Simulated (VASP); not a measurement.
# AlRhO3 (P6_3/mmc) in VASP: electric field gradients with PBEsol

Aim: the electric field gradients of AlRhO3 with PBEsol.

Everything below comes from runs of VASP 6.6.1. Logs are shortened: lines on timing, memory, paths and dates and some standing lists are left out, and cuts for length are marked.

## Step 1: The cell of the first run

It takes space group P6_3/mmc (No. 194, hexagonal). Conventional cell: a = 3.117 Å, b = 3.117 Å, c = 11.753 Å, α = 90.00°, β = 90.00°, γ = 120.00°. Within 2.4 Å of Al (site symmetry -6m2) lie 5 O at 1.80 to 1.92 Å. Within 2.7 Å of Rh (site symmetry -3m) lie 6 O at 2.07 Å. O (site symmetry 3m) has 1 Al at 1.92 Å and 3 Rh at 2.07 Å and 6 O at 2.63 to 2.71 Å within 2.8 Å. O (site symmetry -6m2) has 3 Al at 1.80 Å within 2.4 Å.

## Step 2: Electric field gradients, PBEsol

The input, INCAR:

```
SYSTEM = AlRhO3
PREC = Accurate
ENCUT = 520
EDIFF = 1E-8
ISMEAR = -1
SIGMA = 0.1
LREAL = .False.
LASPH = .True.
NELM = 120
ALGO = Normal
ISIF = 2
LWAVE = .False.
LCHARG = .False.
GGA = PS
LEFG = .True.
NBANDS = 47
GGA_COMPAT = .False.
```

The input, KPOINTS:

```
regular mesh
0
Gamma
  9 9 2
  0 0 0
```

The input, POSCAR:

```
AlRhO3
1.0
    3.1171270000      0.0000000000      0.0000000000
   -1.5585635000      2.6995111688      0.0000000000
    0.0000000000      0.0000000000     11.7526250000
Al Rh O
2 2 6
Direct
    0.6666666667      0.3333333333      0.7500000000
    0.3333333333      0.6666666667      0.2500000000
    0.0000000000      0.0000000000      0.5000000000
    0.0000000000      0.0000000000      0.0000000000
    0.6666666667      0.3333333333      0.5863350000
    0.3333333333      0.6666666667      0.0863350000
    0.3333333333      0.6666666667      0.4136650000
    0.6666666667      0.3333333333      0.9136650000
    0.0000000000      0.0000000000      0.7500000000
    0.0000000000      0.0000000000      0.2500000000
```

Potentials or basis: VASP PAW PBE potentials, release 64 (Al, Rh_pv, O).

Started as:

```bash
cat potpaw_PBE.64/Al/POTCAR potpaw_PBE.64/Rh_pv/POTCAR potpaw_PBE.64/O/POTCAR > POTCAR
mpirun -np 1 vasp_std > vasp.out
```

OUTCAR:

```text
SYSTEM = AlRhO3
   PREC = Accurate
   ENCUT = 520
   EDIFF = 1E-8
   ISMEAR = -1
   LREAL = .False.
   LASPH = .True.
   NELM = 120
   ISIF = 2
   GGA = PS

 ion  position               nearest neighbor table
   1  0.667  0.333  0.750-   9 1.80   9 1.80   9 1.80   5 1.92   8 1.92
   2  0.333  0.667  0.250-  10 1.80  10 1.80  10 1.80   6 1.92   7 1.92
   3  0.000  0.000  0.500-   5 2.07   7 2.07   7 2.07   5 2.07   5 2.07   7 2.07
   4  0.000  0.000  0.000-   6 2.07   8 2.07   6 2.07   8 2.07   8 2.07   6 2.07
   5  0.667  0.333  0.586-   1 1.92   3 2.07   3 2.07   3 2.07
   6  0.333  0.667  0.086-   2 1.92   4 2.07   4 2.07   4 2.07
   7  0.333  0.667  0.414-   2 1.92   3 2.07   3 2.07   3 2.07
   8  0.667  0.333  0.914-   1 1.92   4 2.07   4 2.07   4 2.07
   9  0.000  0.000  0.750-   1 1.80   1 1.80   1 1.80
  10  0.000  0.000  0.250-   2 1.80   2 1.80   2 1.80

  LATTYP: Found a hexagonal cell.
 ALAT       =     3.1171270000
 C/A-ratio  =     3.7703388409

  Lattice vectors:

 A1 = (   3.1171270000,   0.0000000000,   0.0000000000)
 A2 = (  -1.5585635000,   2.6995111688,   0.0000000000)
 A3 = (   0.0000000000,   0.0000000000,  11.7526250000)

Analysis of symmetry for initial positions (statically):
=====================================================================
 Subroutine PRICEL returns:
 Original cell was already a primitive cell.

 Routine SETGRP: Setting up the symmetry group for a
 hexagonal supercell.

 Subroutine GETGRP returns: Found 24 space group operations
 (whereof 12 operations were pure point group operations)
 out of a pool of 24 trial point group operations.

The static configuration has the point symmetry D_3d.
 The point group associated with its full space group is D_6h.

Analysis of symmetry for dynamics (positions and initial velocities):
=====================================================================
 Subroutine PRICEL returns:
 Original cell was already a primitive cell.

 Routine SETGRP: Setting up the symmetry group for a
 hexagonal supercell.

 Subroutine GETGRP returns: Found 24 space group operations
 (whereof 12 operations were pure point group operations)
 out of a pool of 24 trial point group operations.

The dynamic configuration has the point symmetry D_3d.
 The point group associated with its full space group is D_6h.

 Subroutine INISYM returns: Found 24 space group operations
 (whereof 12 operations are pure point group operations),
 and found     1 'primitive' translations

----------------------------------------------------------------------------------------

                                     Primitive cell

  volume of cell :      98.8950

  direct lattice vectors                    reciprocal lattice vectors
     3.117127000  0.000000000  0.000000000     0.320808231  0.185218719  0.000000000
    -1.558563500  2.699511169  0.000000000     0.000000000  0.370437438  0.000000000
     0.000000000  0.000000000 11.752625000     0.000000000  0.000000000  0.085087374

  length of vectors
     3.117127000  3.117127000 11.752625000     0.370437438  0.370437438  0.085087374

  position of ions in fractional coordinates (direct lattice)
     0.666666667  0.333333333  0.750000000
     0.333333333  0.666666667  0.250000000
     0.000000000  0.000000000  0.500000000
     0.000000000  0.000000000  0.000000000
     0.666666667  0.333333333  0.586335000
     0.333333333  0.666666667  0.086335000
     0.333333333  0.666666667  0.413665000
     0.666666667  0.333333333  0.913665000
     0.000000000  0.000000000  0.750000000
     0.000000000  0.000000000  0.250000000

  ion indices of the primitive-cell ions
   primitive index   ion index
                 1           1
                 2           2
                 3           3
                 4           4
                 5           5
                 6           6
                 7           7
                 8           8
                 9           9
[... 85 lines left out ...]
   EMIN   =  10.00;   EMAX   =-10.00  energy-range for DOS
   EFERMI =   0.00;   METHOD = LEGACY
   ISMEAR =    -1;   SIGMA  =   0.10  broadening in eV -4-tet -1-fermi 0-gaus
   EFERMI_NEDOS =   21; number of points for ismear=-14 and -15
   IALGO  =     38    algorithm
   IMIX   =      4    mixing-type and parameters
     AMIX     =   0.40;   BMIX     =  1.00
     AMIX_MAG =   1.60;   BMIX_MAG =  1.00
  volume/ion in A,a.u.               =       9.89        66.74
  Fermi-wavevector in a.u.,A,eV,Ry     =   1.472745  2.783084 29.510727  2.168977
  Thomas-Fermi vector in A             =   2.587722
   LORBIT       =      0    0 simple, 1 ext, 2 COOP (PROOUT), +10 PAW based schemes
   GGA     = PS    functional components
   LHFCALC =     F    Hartree Fock is set to
   AEXX    =    0.0000 exact exchange contribution
   IVDW    =     0    specifies the selected vdW correction
   LEPSILON=     F    determine dielectric tensor
   LRPA    =     F    only Hartree local field effects (RPA)
 non-spin polarized calculation
  energy-cutoff  :      520.00
  volume of cell :       98.90
 maximum number of plane-waves:      2684
 NGX is ok and might be reduce to    24
   NGX = 11   NGY = 11   NGZ = 43

 number of electron      71.9999968 magnetization

 Free energy of the ion-electron system (eV)
  ---------------------------------------------------
  ext. energy  EPLUGINS =         0.00000000
  ---------------------------------------------------
  free energy    TOTEN  =       -74.52197510 eV

  energy without entropy =      -74.52167024  energy(sigma->0) =      -74.52182267

 E-fermi :   8.2910     XC(G=0): -12.1277

 val. band max:        7.3696464089   @ k =   0.1111   0.0000   0.0000
 cond. band min:       9.1073390014   @ k =   0.2222   0.0000   0.0000
 fundamental gap:      1.7376925926
 Fermi energy:         8.2909995514

 k-point     1 :       0.0000    0.0000    0.0000
  band No.  band energies     occupation
      1     -38.8209      2.00000
      2     -38.8209      2.00000
      3     -38.8209      2.00000
      4     -38.8209      2.00000
      5     -38.6553      2.00000
      6     -38.6552      2.00000
[... 1189 lines left out ...]
     46      17.6863      0.00000
     47      18.7520      0.00000

------------------------ aborting loop because EDIFF is reached ----------------------------------------

  FORCE on cell =-STRESS in cart. coord.  units (eV):
  Direction    XX          YY          ZZ          XY          YZ          ZX
  --------------------------------------------------------------------------------------
  -------------------------------------------------------------------------------------
  Total       -1.0654909     -1.0654909     -0.8835046      0.0000000     -0.0000000      0.0000000
  in kB      -17.2617899    -17.2617899    -14.3134686      0.0000000     -0.0000000      0.0000000
  external PRESSURE =     -16.2790162 kB  Pullay stress =       0.0000000 kB

 VOLUME and BASIS-vectors are now :
 -----------------------------------------------------------------------------
  energy-cutoff  :      520.00
  volume of cell :       98.90
      direct lattice vectors                 reciprocal lattice vectors
     3.117127000  0.000000000  0.000000000     0.320808231  0.185218719  0.000000000
    -1.558563500  2.699511169  0.000000000     0.000000000  0.370437438  0.000000000
     0.000000000  0.000000000 11.752625000     0.000000000  0.000000000  0.085087374

 POSITION                                       TOTAL-FORCE (eV/Angst)
 -----------------------------------------------------------------------------------
      1.55856      0.89984      8.81447        -0.000000     -0.000000      0.000000
     -0.00000      1.79967      2.93816         0.000000     -0.000000      0.000000
      0.00000      0.00000      5.87631        -0.000000     -0.000000      0.000000
      0.00000      0.00000      0.00000        -0.000000     -0.000000      0.000000
      1.55856      0.89984      6.89098        -0.000000     -0.000000     -0.434777
     -0.00000      1.79967      1.01466        -0.000000      0.000000     -0.434777
     -0.00000      1.79967      4.86165        -0.000000     -0.000000      0.434777
      1.55856      0.89984     10.73796        -0.000000     -0.000000      0.434777
      0.00000      0.00000      8.81447        -0.000000     -0.000000      0.000000
      0.00000      0.00000      2.93816        -0.000000      0.000000      0.000000
 -----------------------------------------------------------------------------------
    total drift:                                0.000000     -0.000000      0.000000

  FREE ENERGIE OF THE ION-ELECTRON SYSTEM (eV)
  ---------------------------------------------------
  free  energy   TOTEN  =       -74.5219750960 eV

  energy  without entropy=      -74.5216702382  energy(sigma->0) =      -74.52182267

 Electric field gradients (V/A^2)
---------------------------------------------------------------------
 ion       V_xx      V_yy      V_zz      V_xy      V_xz      V_yz
---------------------------------------------------------------------
   1      -1.129    -1.130     2.259    -0.000     0.000    -0.000
   2      -1.129    -1.130     2.259    -0.000    -0.000     0.000
   3      -3.240    -3.240     6.480     0.001    -0.000     0.000
   4      -3.240    -3.240     6.480     0.001     0.000    -0.000
   5       7.446     7.447   -14.893     0.001    -0.000     0.000
   6       7.446     7.447   -14.893     0.001     0.000    -0.000
   7       7.446     7.447   -14.893     0.001    -0.000     0.000
   8       7.446     7.447   -14.893     0.001     0.000    -0.000
   9      44.122    44.124   -88.246     0.001    -0.000     0.000
  10      44.122    44.124   -88.246     0.001     0.000    -0.000
---------------------------------------------------------------------

 Electric field gradients after diagonalization (V/A^2)
 (convention: |V_zz| > |V_xx| > |V_yy|)
----------------------------------------------------------------------
 ion       V_xx      V_yy      V_zz     asymmetry (V_yy - V_xx)/ V_zz
----------------------------------------------------------------------
   1      -1.130    -1.129     2.259       0.000
   2      -1.130    -1.129     2.259       0.000
   3      -3.241    -3.239     6.480       0.000
   4      -3.241    -3.239     6.480       0.000
   5       7.448     7.445   -14.893       0.000
   6       7.448     7.445   -14.893       0.000
   7       7.448     7.445   -14.893       0.000
   8       7.448     7.445   -14.893       0.000
   9      44.124    44.122   -88.246       0.000
  10      44.124    44.122   -88.246       0.000
----------------------------------------------------------------------

           NMR quadrupolar parameters

 Cq : quadrupolar parameter    Cq=e*Q*V_zz/h
 eta: asymmetry parameters     (V_yy - V_xx)/ V_zz
 Q  : nuclear electric quadrupole moment in mb (millibarn)
----------------------------------------------------------------------
 ion       Cq(MHz)       eta       Q (mb)
----------------------------------------------------------------------
   1       0.005       0.000       1.000
   2       0.005       0.000       1.000
   3       0.016       0.000       1.000
   4       0.016       0.000       1.000
   5      -0.036       0.000       1.000
   6      -0.036       0.000       1.000
   7      -0.036       0.000       1.000
   8      -0.036       0.000       1.000
   9      -0.213       0.000       1.000
  10      -0.213       0.000       1.000
----------------------------------------------------------------------
```

Wall time 2.1 min (1 thread of Intel Xeon Platinum 8259CL at 2.50GHz (Skylake/Cascade Lake), shared host); peak memory 0.26 GiB.

What came out:

| Quantity | Value |
| --- | --- |
| Free energy | -74.5220 eV |
| Pressure | -1.6 GPa |
| Largest force | 0.435 eV/Å |
| Band gap on the k mesh | 1.74 eV |
| Largest electric field gradient by atom | Al +2.3; Rh +6.5; O -14.9, -88.2 (each value once) V/Å² |

Forces on the atoms (eV/Å):
```
Al   0.000  0.000  0.000
Al   0.000  0.000  0.000
Rh   0.000  0.000  0.000
Rh   0.000  0.000  0.000
O    0.000  0.000 -0.435
O    0.000  0.000 -0.435
O    0.000  0.000  0.435
O    0.000  0.000  0.435
O    0.000  0.000  0.000
O    0.000  0.000  0.000
```

Stress tensor (GPa, compression positive):
```
-1.73  0.00  0.00
 0.00 -1.73  0.00
 0.00  0.00 -1.43
```

Electric field gradients, principal values (V/Å²):
| atom | least | middle | greatest (by size) |
| --- | --- | --- | --- |
| 1 Al | -1.129 | -1.130 | 2.259 |
| 2 Al | -1.129 | -1.130 | 2.259 |
| 3 Rh | -3.239 | -3.241 | 6.480 |
| 4 Rh | -3.239 | -3.241 | 6.480 |
| 5 O | 7.445 | 7.448 | -14.893 |
| 6 O | 7.445 | 7.448 | -14.893 |
| 7 O | 7.445 | 7.448 | -14.893 |
| 8 O | 7.445 | 7.448 | -14.893 |
| 9 O | 44.122 | 44.124 | -88.246 |
| 10 O | 44.122 | 44.124 | -88.246 |

Caveat: without QUAD_EFG the Cq values of the log hold for a quadrupole moment of 1 mb, not for the nuclei; the PAW data sets were made with another functional, which shifts forces and pressure a little.
